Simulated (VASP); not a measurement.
# Which native defect does GaS form most easily?, part 10 of 17

Aim: formation energies of the vacancies and antisites of GaS, in the two limits of its composition. The start is a cell from a database of measured crystal structures.

VASP 6.6.1, plane waves and PAW; the level of theory is named at each step.

So far. Step 9 (Going on with the relaxation, 31 atoms, spin collinear …): Levels at the Fermi energy are partly filled: the carrier is shared among close levels or spread over a band.

### 11. Going on with the relaxation, 31 atoms, charge -1

Level of this step: PBE; plane waves and PAW (Ga, S) (VASP).

This cell carries charge -1, set by NELECT and balanced by a uniform background.

Contents of INCAR:

```
SYSTEM = Ga15S16
PREC = Normal
ENCUT = 300
EDIFF = 1E-05
NELM = 120
ISMEAR = 0
SIGMA = 0.05
LREAL = Auto
ALGO = Fast
GGA = PE
NELECT = 142
LORBIT = 11
LWAVE = True
LCHARG = .FALSE.
NCORE = 8
IBRION = 1
NSW = 50
ISIF = 2
EDIFFG = -0.03
POTIM = 0.3
MAXMIX = 40
ISYM = 0
```

Contents of POSCAR:

```
Ga15S16
1.0
    7.2862163590      0.0000000000      0.0000000000
   -3.6431081796      6.3100484646      0.0000000000
    0.0000000000      0.0000000000     17.0378239567
Ga S
15 16
Direct
    0.3158246852      0.6581447925      0.8411291805
    0.8399664063      0.1817603772      0.8395266891
    0.8402680591      0.6584716591      0.8399667833
    0.1664655287      0.3337967299      0.3188389497
    0.1665686526      0.8329183821      0.3187713138
    0.6672243123      0.3336648344      0.3189036895
    0.6668544342      0.8334215988      0.3191265182
    0.3366444085      0.1699141597      0.6338133599
    0.3487482949      0.6761132525      0.6930794725
    0.8277707274      0.1522457946      0.6918295720
    0.8290545221      0.6772746002      0.6926466850
    0.1670683747      0.3333519228      0.1732480856
    0.1670382870      0.8336347371      0.1731792875
    0.6666132862      0.3332571504      0.1734436669
    0.6666426185      0.8331760512      0.1737771745
    0.3336156683      0.1668892713      0.3830395106
    0.3334172624      0.6668383275      0.3833423722
    0.8337137433      0.1669912595      0.3833557529
    0.8336756953      0.6668286845      0.3833609242
    0.1749662550      0.3203653013      0.8834917032
    0.1729467795      0.8485937201      0.8878191121
    0.6328168863      0.3159851798      0.8752560024
    0.6657897391      0.8328899017      0.8919752137
    0.3336842199      0.1668605979      0.1098064229
    0.3335248895      0.6666478839      0.1098531661
    0.8333289973      0.1664904044      0.1100158431
    0.8334864150      0.6667629761      0.1099550913
    0.1613857874      0.3434261971      0.6157201978
    0.1615805335      0.8209366727      0.6157582689
    0.6855846843      0.3441855038      0.6159102032
    0.6660730661      0.8339566758      0.6160418969
```

Contents of KPOINTS:

```
Automatic mesh
0
Gamma
2 2 1
0 0 0
```

Potentials, in the order of the species: Ga and S (PBE family, release 64).

Started as:

```
mpirun -np 8 vasp_std
```

Output:

```text
[... set-up lines as in an earlier step ...]
 entering main loop
       N       E                     dE             d eps       ncg     rms          rms(c)
DAV:   1     0.614238165243E+03    0.61424E+03   -0.40968E+04   704   0.870E+02
DAV:   2    -0.618234697422E+02   -0.67606E+03   -0.65228E+03   891   0.190E+02
DAV:   3    -0.128495395183E+03   -0.66672E+02   -0.65970E+02   824   0.653E+01
DAV:   4    -0.130819113892E+03   -0.23237E+01   -0.23083E+01   904   0.131E+01
DAV:   5    -0.130877774330E+03   -0.58660E-01   -0.58450E-01   880   0.221E+00BRMIX: very serious problems
 the old and the new charge density differ
 old charge density:   141.00000 new  141.99998
    0.252E+01
RMM:   6    -0.125417846860E+03    0.54599E+01   -0.99347E+00   696   0.617E+00    0.161E+01
RMM:   7    -0.125060507366E+03    0.35734E+00   -0.10318E+01   697   0.603E+00    0.514E+00
RMM:   8    -0.124732364136E+03    0.32814E+00   -0.25145E+00   696   0.348E+00    0.103E+00
RMM:   9    -0.124682332441E+03    0.50032E-01   -0.20744E-01   701   0.120E+00    0.408E-01
RMM:  10    -0.124684015168E+03   -0.16827E-02   -0.75194E-02   772   0.481E-01    0.342E-01
RMM:  11    -0.124681060705E+03    0.29545E-02   -0.14316E-02   701   0.272E-01    0.164E-01
RMM:  12    -0.124680314572E+03    0.74613E-03   -0.61941E-03   732   0.153E-01    0.932E-02
RMM:  13    -0.124680417416E+03   -0.10284E-03   -0.16025E-03   805   0.791E-02    0.623E-02
RMM:  14    -0.124680444840E+03   -0.27423E-04   -0.36417E-04   720   0.459E-02    0.319E-02
RMM:  15    -0.124680426972E+03    0.17868E-04   -0.13901E-04   699   0.256E-02    0.137E-02
RMM:  16    -0.124680430492E+03   -0.35201E-05   -0.33643E-05   477   0.129E-02
   1 F= -.12468043E+03 E0= -.12467994E+03  d E =-.124680E+03
 BRION: g(F)=  0.100E-02 g(S)=  0.000E+00
 bond charge predicted
       N       E                     dE             d eps       ncg     rms          rms(c)
DAV:   1    -0.124681148152E+03   -0.72118E-03   -0.14576E-02   801   0.265E-01    0.894E-02
RMM:   2    -0.124681219019E+03   -0.70867E-04   -0.93071E-04   699   0.774E-02    0.191E-02
RMM:   3    -0.124681235020E+03   -0.16001E-04   -0.21886E-04   639   0.340E-02    0.220E-02
RMM:   4    -0.124681232644E+03    0.23754E-05   -0.30345E-05   496   0.137E-02
   2 F= -.12468123E+03 E0= -.12468077E+03  d E =-.802152E-03
[... from here on, the cycles between the ionic steps are left out ...]
   3 F= -.12468183E+03 E0= -.12468139E+03  d E =-.597578E-03
   4 F= -.12468209E+03 E0= -.12468167E+03  d E =-.260246E-03
   5 F= -.12468291E+03 E0= -.12468252E+03  d E =-.817208E-03
   6 F= -.12468285E+03 E0= -.12468246E+03  d E =0.623486E-04
   7 F= -.12468282E+03 E0= -.12468244E+03  d E =0.235588E-04
   8 F= -.12468281E+03 E0= -.12468243E+03  d E =0.119149E-04
   9 F= -.12468263E+03 E0= -.12468225E+03  d E =0.184023E-03
  10 F= -.12468276E+03 E0= -.12468239E+03  d E =-.134091E-03
 BRION: g(F)=  0.201E-03 g(S)=  0.000E+00 retain N=  4 mean eig= 2.95
 eig:   1.847  1.847  4.043  4.043
 bond charge predicted
       N       E                     dE             d eps       ncg     rms          rms(c)
DAV:   1    -0.124682997510E+03   -0.24086E-03   -0.98371E-02   703   0.709E-01    0.166E-01
RMM:   2    -0.124683429497E+03   -0.43199E-03   -0.48803E-03   696   0.197E-01    0.147E-02
RMM:   3    -0.124683549770E+03   -0.12027E-03   -0.11276E-03   761   0.883E-02    0.588E-02
RMM:   4    -0.124683567960E+03   -0.18190E-04   -0.19029E-04   723   0.353E-02    0.652E-02
RMM:   5    -0.124683570982E+03   -0.30221E-05   -0.24840E-05   460   0.133E-02
  11 F= -.12468357E+03 E0= -.12468322E+03  d E =-.811059E-03
 BRION: g(F)=  0.176E-03 g(S)=  0.000E+00 retain N=  5 mean eig= 4.57
 eig:   7.411  5.704  5.704  2.010  2.010
 reached required accuracy - stopping structural energy minimisation
 writing wavefunctions
```

Run time: 42 s. Hardware: 8 MPI ranks of Intel Xeon Platinum 8259CL at 2.50GHz (Skylake/Cascade Lake), shared host; peak memory 1 GiB.

OUTCAR, selected parts (step 11):

```text
NELECT = 142

 ion  position               nearest neighbor table
   1  0.316  0.658  0.841-  21 2.26  20 2.26  23 2.37   9 2.53
   2  0.840  0.182  0.840-  20 2.25  22 2.25  23 2.38  10 2.52
   3  0.840  0.658  0.840-  21 2.26  22 2.26  23 2.37  11 2.52
   4  0.166  0.334  0.319-  18 2.37  17 2.37  16 2.37  12 2.48
   5  0.167  0.833  0.319-  19 2.37  17 2.37  16 2.37  13 2.48
   6  0.667  0.334  0.319-  18 2.37  16 2.37  19 2.37  14 2.48
   7  0.667  0.833  0.319-  17 2.37  19 2.37  18 2.37  15 2.48
   8  0.337  0.170  0.634-  28 2.22  30 2.22  29 2.22
   9  0.349  0.676  0.693-  31 2.39  29 2.48  28 2.48   1 2.53
  10  0.828  0.152  0.692-  31 2.39  28 2.48  30 2.48   2 2.52
  11  0.829  0.677  0.693-  31 2.40  29 2.48  30 2.48   3 2.52
  12  0.167  0.333  0.173-  24 2.36  25 2.36  26 2.37   4 2.48
  13  0.167  0.834  0.173-  24 2.36  27 2.36  25 2.36   5 2.48
  14  0.667  0.333  0.173-  24 2.36  26 2.37  27 2.37   6 2.48
  15  0.667  0.833  0.174-  26 2.37  27 2.37  25 2.37   7 2.48
  16  0.334  0.167  0.383-   6 2.37   4 2.37   5 2.37
  17  0.333  0.667  0.383-   5 2.37   7 2.37   4 2.37
  18  0.834  0.167  0.383-   4 2.37   6 2.37   7 2.37
  19  0.834  0.667  0.383-   5 2.37   7 2.37   6 2.37
  20  0.175  0.320  0.883-   2 2.25   1 2.26
  21  0.173  0.849  0.888-   1 2.26   3 2.26
  22  0.633  0.316  0.875-   2 2.25   3 2.26
  23  0.666  0.833  0.892-   1 2.37   3 2.37   2 2.38
  24  0.334  0.167  0.110-  12 2.36  13 2.36  14 2.36
  25  0.334  0.667  0.110-  12 2.36  13 2.36  15 2.37
[...]
30  0.686  0.344  0.616-   8 2.22  10 2.48  11 2.48
  31  0.666  0.834  0.616-  10 2.39   9 2.39  11 2.40

 E-fermi :   2.3866

 k-point     1 :       0.0000    0.0000    0.0000
  band No.  band energies     occupation
    ...
     67       1.0162      2.00000
     68       1.1225      2.00000
     69       1.5955      2.00000
     70       2.2074      2.00000
     71       2.3001      1.98563
     72       2.4732      0.01436
     73       2.5416      0.00001
     74       2.5684      0.00000
     75       2.5713      0.00000
     76       2.7639      0.00000
    ...

  Total       11.6097182     11.4205800      4.6632676      0.0293087     -0.1490745     -0.1234531
  in kB       23.7456125     23.3587639      9.5378840      0.0599458     -0.3049054     -0.2525014
  external PRESSURE =      18.8807535 kB  Pullay stress =       0.0000000 kB

 POSITION                                       TOTAL-FORCE (eV/Angst)
 -----------------------------------------------------------------------------------
     -0.09689      4.15140     14.33762        -0.001494     -0.000513      0.007902
      5.45807      1.14333     14.30747        -0.000188     -0.001119      0.005140
      3.72307      4.15480     14.32002        -0.002863      0.000396      0.002256
     -0.00214      2.10662      5.42716         0.000177      0.000350     -0.004097
     -1.82008      5.25586      5.42614        -0.001512      0.001577     -0.004659
      3.64675      2.10617      5.42900        -0.001297      0.000276     -0.003363
      1.82252      5.25967      5.43363        -0.000338     -0.000443     -0.002621
      1.83686      1.07494     10.80021         0.001888      0.001396      0.005391
      0.07930      4.26609     11.81528        -0.000833      0.001902      0.004224
      5.47889      0.95950     11.79678         0.002165     -0.004531      0.000871
      3.56928      4.27990     11.80474         0.007683      0.003470      0.007072
      0.00268      2.10384      2.94794        -0.001039     -0.000168     -0.003588
     -1.81984      5.26004      2.94666         0.000172      0.001303     -0.005294
      3.64273      2.10316      2.95078         0.000821     -0.000689     -0.002229
      1.82153      5.25732      2.95718         0.000635      0.000456     -0.000688
      1.82164      1.05232      6.52318         0.002962      0.000605     -0.016810
      0.00032      4.20738      6.52804        -0.002522      0.001028     -0.010994
      5.46575      1.05396      6.52861         0.002191      0.002333     -0.011277
      3.64546      4.20790      6.52805         0.001363      0.000731     -0.008806
      0.10980      2.01960     15.05224        -0.001213     -0.006725      0.008685
     -1.83482      5.35497     15.13016        -0.004728     -0.005638      0.023965
      3.45171      1.98934     14.90120        -0.011739     -0.010645     -0.025466
      1.81556      5.25619     15.20711        -0.002361     -0.006600      0.027571
      1.82359      1.05318      1.86744        -0.000182      0.000197     -0.015782
[...]
-----------------------------------------------------------------------------------
    total drift:                                0.006989     -0.006355     -0.073081

  FREE ENERGIE OF THE ION-ELECTRON SYSTEM (eV)
  ---------------------------------------------------
  free  energy   TOTEN  =      -124.6835709819 eV

  energy  without entropy=     -124.6828657694  energy(sigma->0) =     -124.68321838

[... 6 parts as in an earlier step ...]

[... 6 further parts left out ...]
```

The steps of the relaxation:

```
step  energy less that of the first step (eV)  largest force (eV/Å)
   1                                   0.0000                0.0886
   2                                  -0.0008                0.0505
   3                                  -0.0014                0.0411
   4                                  -0.0017                0.0353
   5                                  -0.0025                0.0335
   6                                  -0.0024                0.0389
   7                                  -0.0024                0.0376
   8                                  -0.0024                0.0393
   9                                  -0.0022                0.0427
  10                                  -0.0023                0.0330
  11                                  -0.0031                0.0300
```

The atoms that moved most (Å):

```csv
atom,dx,dy,dz,length
S22,-0.008,-0.005,-0.011,0.015
S23,-0.001,0.001,0.010,0.010
Ga10,0.002,-0.001,0.010,0.010
Ga3,0.000,0.000,0.009,0.009
Ga11,-0.004,0.006,0.004,0.008
Ga9,0.001,0.000,0.007,0.007
Ga1,0.000,-0.002,0.007,0.007
S31,0.003,-0.005,0.002,0.006
```

The relaxed structure:

```
Ga S
1.0
     7.28622    0.00000    0.00000
    -3.64311    6.31005    0.00000
     0.00000    0.00000   17.03782
Ga S
15 16
Cartesian
  -0.0969 4.1514 14.3376
  5.4581 1.1433 14.3075
  3.7231 4.1548 14.3200
  -0.0021 2.1066 5.4272
  -1.8201 5.2559 5.4261
  3.6468 2.1062 5.4290
  1.8225 5.2597 5.4336
  1.8369 1.0749 10.8002
  0.0793 4.2661 11.8153
  5.4789 0.9595 11.7968
  3.5693 4.2799 11.8047
  0.0027 2.1038 2.9479
  -1.8198 5.2600 2.9467
  3.6427 2.1032 2.9508
  1.8215 5.2573 2.9572
  1.8216 1.0523 6.5232
  0.0003 4.2074 6.5280
  5.4657 1.0540 6.5286
  3.6455 4.2079 6.5281
  0.1098 2.0196 15.0522
  -1.8348 5.3550 15.1302
  3.4517 1.9893 14.9012
  1.8156 5.2562 15.2071
  1.8236 1.0532 1.8674
  0.0028 4.2079 1.8702
  5.4656 1.0505 1.8731
  3.6428 4.2074 1.8722
  -0.0756 2.1693 10.4941
  -1.8118 5.1809 10.4936
  3.7447 2.1739 10.4975
  1.8175 5.2572 10.4983
```

Numbers from this step:

```yaml
electronic_cycles: 49
electrons: 142
free_energy_toten: -124.6836 eV
energy_at_zero_smearing: -124.6832 eV
fermi_energy: 2.387 eV
```

The run ended after 11 ionic steps, 0.003 eV below its first step, once the forces on the free atoms met EDIFFG = -0.03.

The 4 first neighbours (Ga and S) lie 2.40 Å from the site on average (2.37 to 2.48) in the perfect crystal and 2.46 Å on average after the relaxation (+2.7 %, spread from 2.11 to 3.15 Å).

[end of part 10 of 17]

[Lines on the potential files, build, host, timing and source positions are cut from VASP's logs without a mark.]

[Logs are printed without paths, hosts, clocks, repeated set-up lines and the standing remarks that a program may print on its own settings, such as how far it seeks lower states.]

[Hosts, paths, dates, database ids (printed as entryN), source tags and the programs' standing remarks are cut or masked in the printed files.]

[In band tables of VASP the shares of atoms and orbitals are scaled to a sum of 1 inside the atoms' spheres.]

[Runs that stopped without an error message from VASP are left out.]
